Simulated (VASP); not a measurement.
# HfF2 (P4_2/mnm) in VASP: a series of runs

Runs on HfF2. Level: PBE. Tasks: single point, relaxation of cell and atoms.

Everything below comes from runs of VASP 6.6.1. Logs are shortened: lines on timing, memory, paths and dates and some standing lists are left out, and cuts for length are marked.

### Step 1. The cell of the first run

The structure is tetragonal, space group P4_2/mnm (No. 136). The conventional cell has a = 5.732 Å, b = 5.732 Å, c = 2.768 Å, α = 90.00°, β = 90.00°, γ = 90.00°. Hf (site symmetry mmm) has 6 F at 2.23 to 2.29 Å and 2 Hf at 2.77 Å within 2.9 Å. F (site symmetry m2m) has 3 Hf at 2.23 to 2.29 Å and 2 F at 2.77 Å within 2.9 Å.

### Step 2. Single point, PBE

The input, INCAR:

```
  ALGO = Normal
  EDIFF = 1E-6
  ENCUT = 520
  GGA = PE
  ISIF = 2
  ISMEAR = 0
  LASPH = T
  LCHARG = F
  LREAL = F
  LWAVE = F
  NBANDS = 33
  NELM = 100
  PREC = Accurate
  SIGMA = 0.1
```

The input, KPOINTS:

```
k-points
0
Gamma
  6 6 14
```

The input, POSCAR:

```
HfF2
1.0
    5.7321098294      0.0000000000      0.0000000000
    0.0000000000      5.7321098294      0.0000000000
    0.0000000000      0.0000000000      2.7677903725
Hf F
2 4
Direct
    0.5000000000      0.5000000000      0.5000000000
    0.0000000000      0.0000000000      0.0000000000
    0.7253290173      0.7253290173      0.0000000000
    0.7746709827      0.2253290173      0.5000000000
    0.2746709827      0.2746709827      0.0000000000
    0.2253290173      0.7746709827      0.5000000000
```

Potentials or basis: VASP PAW PBE potentials, release 64 (Hf_pv, F).

Started as:

```
$ cat potpaw_PBE.64/Hf_pv/POTCAR potpaw_PBE.64/F/POTCAR > POTCAR
$ mpirun -np 1 vasp_std > vasp.out
```

OUTCAR:

```text
EDIFF = 1E-6
   ENCUT = 520
   GGA = PE
   ISIF = 2
   ISMEAR = 0
   LASPH = T
   LREAL = F
   NELM = 100
   PREC = Accurate

 ion  position               nearest neighbor table
   1  0.500  0.500  0.500-   4 2.23   6 2.23   5 2.29   3 2.29   3 2.29   5 2.29
   2  0.000  0.000  0.000-   3 2.23   5 2.23   4 2.29   6 2.29   4 2.29   6 2.29
   3  0.725  0.725  0.000-   2 2.23   1 2.29   1 2.29
   4  0.775  0.225  0.500-   1 2.23   2 2.29   2 2.29
   5  0.275  0.275  0.000-   2 2.23   1 2.29   1 2.29
   6  0.225  0.775  0.500-   1 2.23   2 2.29   2 2.29

  LATTYP: Found a simple tetragonal cell.
 ALAT       =     5.7321098294
 C/A-ratio  =     0.4828571774

  Lattice vectors:

 A1 = (   5.7321098294,   0.0000000000,   0.0000000000)
 A2 = (   0.0000000000,   5.7321098294,   0.0000000000)
 A3 = (   0.0000000000,   0.0000000000,   2.7677903725)

Analysis of symmetry for initial positions (statically):
=====================================================================
 Subroutine PRICEL returns:
 Original cell was already a primitive cell.

 Routine SETGRP: Setting up the symmetry group for a
 simple tetragonal supercell.

 Subroutine GETGRP returns: Found 16 space group operations
 (whereof  8 operations were pure point group operations)
 out of a pool of 16 trial point group operations.

The static configuration has the point symmetry D_2h.
 The point group associated with its full space group is D_4h.

Analysis of symmetry for dynamics (positions and initial velocities):
=====================================================================
 Subroutine PRICEL returns:
 Original cell was already a primitive cell.

 Routine SETGRP: Setting up the symmetry group for a
 simple tetragonal supercell.

 Subroutine GETGRP returns: Found 16 space group operations
 (whereof  8 operations were pure point group operations)
 out of a pool of 16 trial point group operations.

The dynamic configuration has the point symmetry D_2h.
 The point group associated with its full space group is D_4h.

 Subroutine INISYM returns: Found 16 space group operations
 (whereof  8 operations are pure point group operations),
 and found     1 'primitive' translations

----------------------------------------------------------------------------------------

[... 95 lines left out ...]
   LNONCOLLINEAR =      F non collinear calculations
   LSORBIT =      F    spin-orbit coupling
   LASPH  =      T    aspherical Exc in radial PAW
   ENCUT  =  520.0 eV  38.22 Ry    6.18 a.u.  10.66 10.66  5.15*2*pi/ulx,y,z
   NELM   =    100;   NELMIN=  2; NELMDL= -5     # of ELM steps
   EDIFF  = 0.1E-05   stopping-criterion for ELM
   LREAL  =      F    real-space projection
   EDIFFG = 0.1E-04   stopping-criterion for IOM
   NSW    =      0    number of steps for IOM
   IBRION =     -1    ionic relax: 0-MD 1-quasi-New 2-CG
   NFREE  =      0    steps in history (QN), initial steepest desc. (CG)
   ISIF   =      2    stress and relaxation
   ISYM   =      2    0-nonsym 1-usesym 2-fastsym
   POTIM  = 0.5000    time-step for ionic-motion
   TEBEG  =    0.0;   TEEND  =   0.0 temperature during run
   PSTRESS=    0.0 pullay stress
   NELECT =      48.0000    total number of electrons
   NUPDOWN=      -1.0000    fix difference up-down
   EMIN   =  10.00;   EMAX   =-10.00  energy-range for DOS
   EFERMI =   0.00;   METHOD = LEGACY
   ISMEAR =     0;   SIGMA  =   0.10  broadening in eV -4-tet -1-fermi 0-gaus
   EFERMI_NEDOS =   21; number of points for ismear=-14 and -15
   IALGO  =     38    algorithm
   IMIX   =      4    mixing-type and parameters
     AMIX     =   0.40;   BMIX     =  1.00
     AMIX_MAG =   1.60;   BMIX_MAG =  1.00
  volume/ion in A,a.u.               =      15.16       102.28
  Fermi-wavevector in a.u.,A,eV,Ry     =   1.323024  2.500154 23.815549  1.750393
  Thomas-Fermi vector in A             =   2.452663
   LORBIT       =      0    0 simple, 1 ext, 2 COOP (PROOUT), +10 PAW based schemes
   GGA     = PE    functional components
   LHFCALC =     F    Hartree Fock is set to
   AEXX    =    0.0000 exact exchange contribution
   IVDW    =     0    specifies the selected vdW correction
   LEPSILON=     F    determine dielectric tensor
   LRPA    =     F    only Hartree local field effects (RPA)
 non-spin polarized calculation
 Gauss-broadening in eV      SIGMA  =   0.10
  energy-cutoff  :      520.00
  volume of cell :       90.94
 maximum number of plane-waves:      2496
 NGX is ok and might be reduce to    48
   NGX = 21   NGY = 21   NGZ = 11

 number of electron      47.9999999 magnetization

 Free energy of the ion-electron system (eV)
  ---------------------------------------------------
  ext. energy  EPLUGINS =         0.00000000
  ---------------------------------------------------
  free energy    TOTEN  =       -42.01082311 eV

  energy without entropy =      -41.99847499  energy(sigma->0) =      -42.00464905

 E-fermi :   5.1793     XC(G=0):  -9.7356

 val. band max:        5.1766661059   @ k =   0.0000   0.0000   0.1429
 cond. band min:       5.1836775006   @ k =   0.3333   0.3333   0.2857
 fundamental gap:      0.0070113947
 Fermi energy:         5.1793243268

 k-point     1 :       0.0000    0.0000    0.0000
  band No.  band energies     occupation
      1     -28.1095      2.00000
      2     -28.1095      2.00000
      3     -27.7055      2.00000
      4     -27.7055      2.00000
      5     -26.3706      2.00000
      6     -26.3622      2.00000
[... 853 lines left out ...]
     32       7.8576      0.00000
     33       9.3768      0.00000

 [... further k-points ...]
[... 5 lines left out ...]
  --------------------------------------------------------------------------------------
  -------------------------------------------------------------------------------------
  Total       -1.0973219     -1.0973219     -0.9327932      0.0000000      0.0000000      0.0000000
  in kB      -19.3322508    -19.3322508    -16.4336396      0.0000000      0.0000000      0.0000000
  external PRESSURE =     -18.3660471 kB  Pullay stress =       0.0000000 kB

 VOLUME and BASIS-vectors are now :
 -----------------------------------------------------------------------------
  energy-cutoff  :      520.00
  volume of cell :       90.94
      direct lattice vectors                 reciprocal lattice vectors
     5.732109829  0.000000000  0.000000000     0.174455834  0.000000000  0.000000000
     0.000000000  5.732109829  0.000000000     0.000000000  0.174455834  0.000000000
     0.000000000  0.000000000  2.767790372     0.000000000  0.000000000  0.361299038

 POSITION                                       TOTAL-FORCE (eV/Angst)
 -----------------------------------------------------------------------------------
      2.86605      2.86605      1.38390         0.000000      0.000000      0.000000
      0.00000      0.00000      0.00000         0.000000      0.000000      0.000000
      4.15767      4.15767      0.00000        -0.018043     -0.018043     -0.000000
      4.44050      1.29161      1.38390         0.018043     -0.018043     -0.000000
      1.57444      1.57444      0.00000         0.018043      0.018043      0.000000
      1.29161      4.44050      1.38390        -0.018043      0.018043      0.000000
 -----------------------------------------------------------------------------------
    total drift:                               -0.000000      0.000000      0.000000

  FREE ENERGIE OF THE ION-ELECTRON SYSTEM (eV)
  ---------------------------------------------------
  free  energy   TOTEN  =       -42.0108231074 eV

  energy  without entropy=      -41.9984749878  energy(sigma->0) =      -42.00464905
```

OSZICAR:

```text
N       E                     dE             d eps       ncg     rms          rms(c)
DAV:   1     0.308025504083E+03    0.30803E+03   -0.27155E+04  5296   0.141E+03
DAV:   2    -0.281311602627E+02   -0.33616E+03   -0.32388E+03  6800   0.365E+02
DAV:   3    -0.452124505245E+02   -0.17081E+02   -0.16858E+02  6704   0.727E+01
DAV:   4    -0.454399004814E+02   -0.22745E+00   -0.22633E+00  6305   0.913E+00
DAV:   5    -0.454450348829E+02   -0.51344E-02   -0.51293E-02  6967   0.110E+00    0.428E+01
DAV:   6    -0.422422370530E+02    0.32028E+01   -0.12147E+01  6017   0.222E+01    0.308E+01
DAV:   7    -0.420200969856E+02    0.22214E+00   -0.10784E+00  6697   0.675E+00    0.132E+01
DAV:   8    -0.420184319968E+02    0.16650E-02   -0.15151E-01  6934   0.219E+00    0.192E+00
DAV:   9    -0.420096745419E+02    0.87575E-02   -0.24546E-02  6173   0.927E-01    0.128E+00
DAV:  10    -0.420107755241E+02   -0.11010E-02   -0.35446E-03  6343   0.388E-01    0.414E-01
DAV:  11    -0.420106965640E+02    0.78960E-04   -0.27309E-04  6293   0.106E-01    0.426E-02
DAV:  12    -0.420108203263E+02   -0.12376E-03   -0.14915E-04  5887   0.635E-02    0.442E-02
DAV:  13    -0.420108216608E+02   -0.13345E-05   -0.52335E-06  6522   0.136E-02    0.189E-02
DAV:  14    -0.420108230564E+02   -0.13956E-05   -0.30447E-06  5015   0.904E-03    0.250E-03
DAV:  15    -0.420108231074E+02   -0.50958E-07   -0.87778E-08  3879   0.184E-03
   1 F= -.42010823E+02 E0= -.42004649E+02  d E =-.123481E-01
```

Wall time 2.1 min (1 thread of Intel Xeon 6975P-C (Granite Rapids), shared host); peak memory 0.35 GiB.

Results:

```yaml
Free_energy: -42.0108 eV
Pressure: -1.8 GPa
Largest_force: 0.026 eV/Å
Band_gap_on_the_k_mesh: zero (bands 24 and 25 overlap by 0.65 eV)
```

Forces on the atoms (eV/Å):
```
Hf   0.000  0.000  0.000
Hf   0.000  0.000  0.000
F   -0.018 -0.018  0.000
F    0.018 -0.018  0.000
F    0.018  0.018  0.000
F   -0.018  0.018  0.000
```

Caveat: spin-orbit coupling is left out, which moves the levels of the heavy elements.

(Continued in part 2 of 2.)
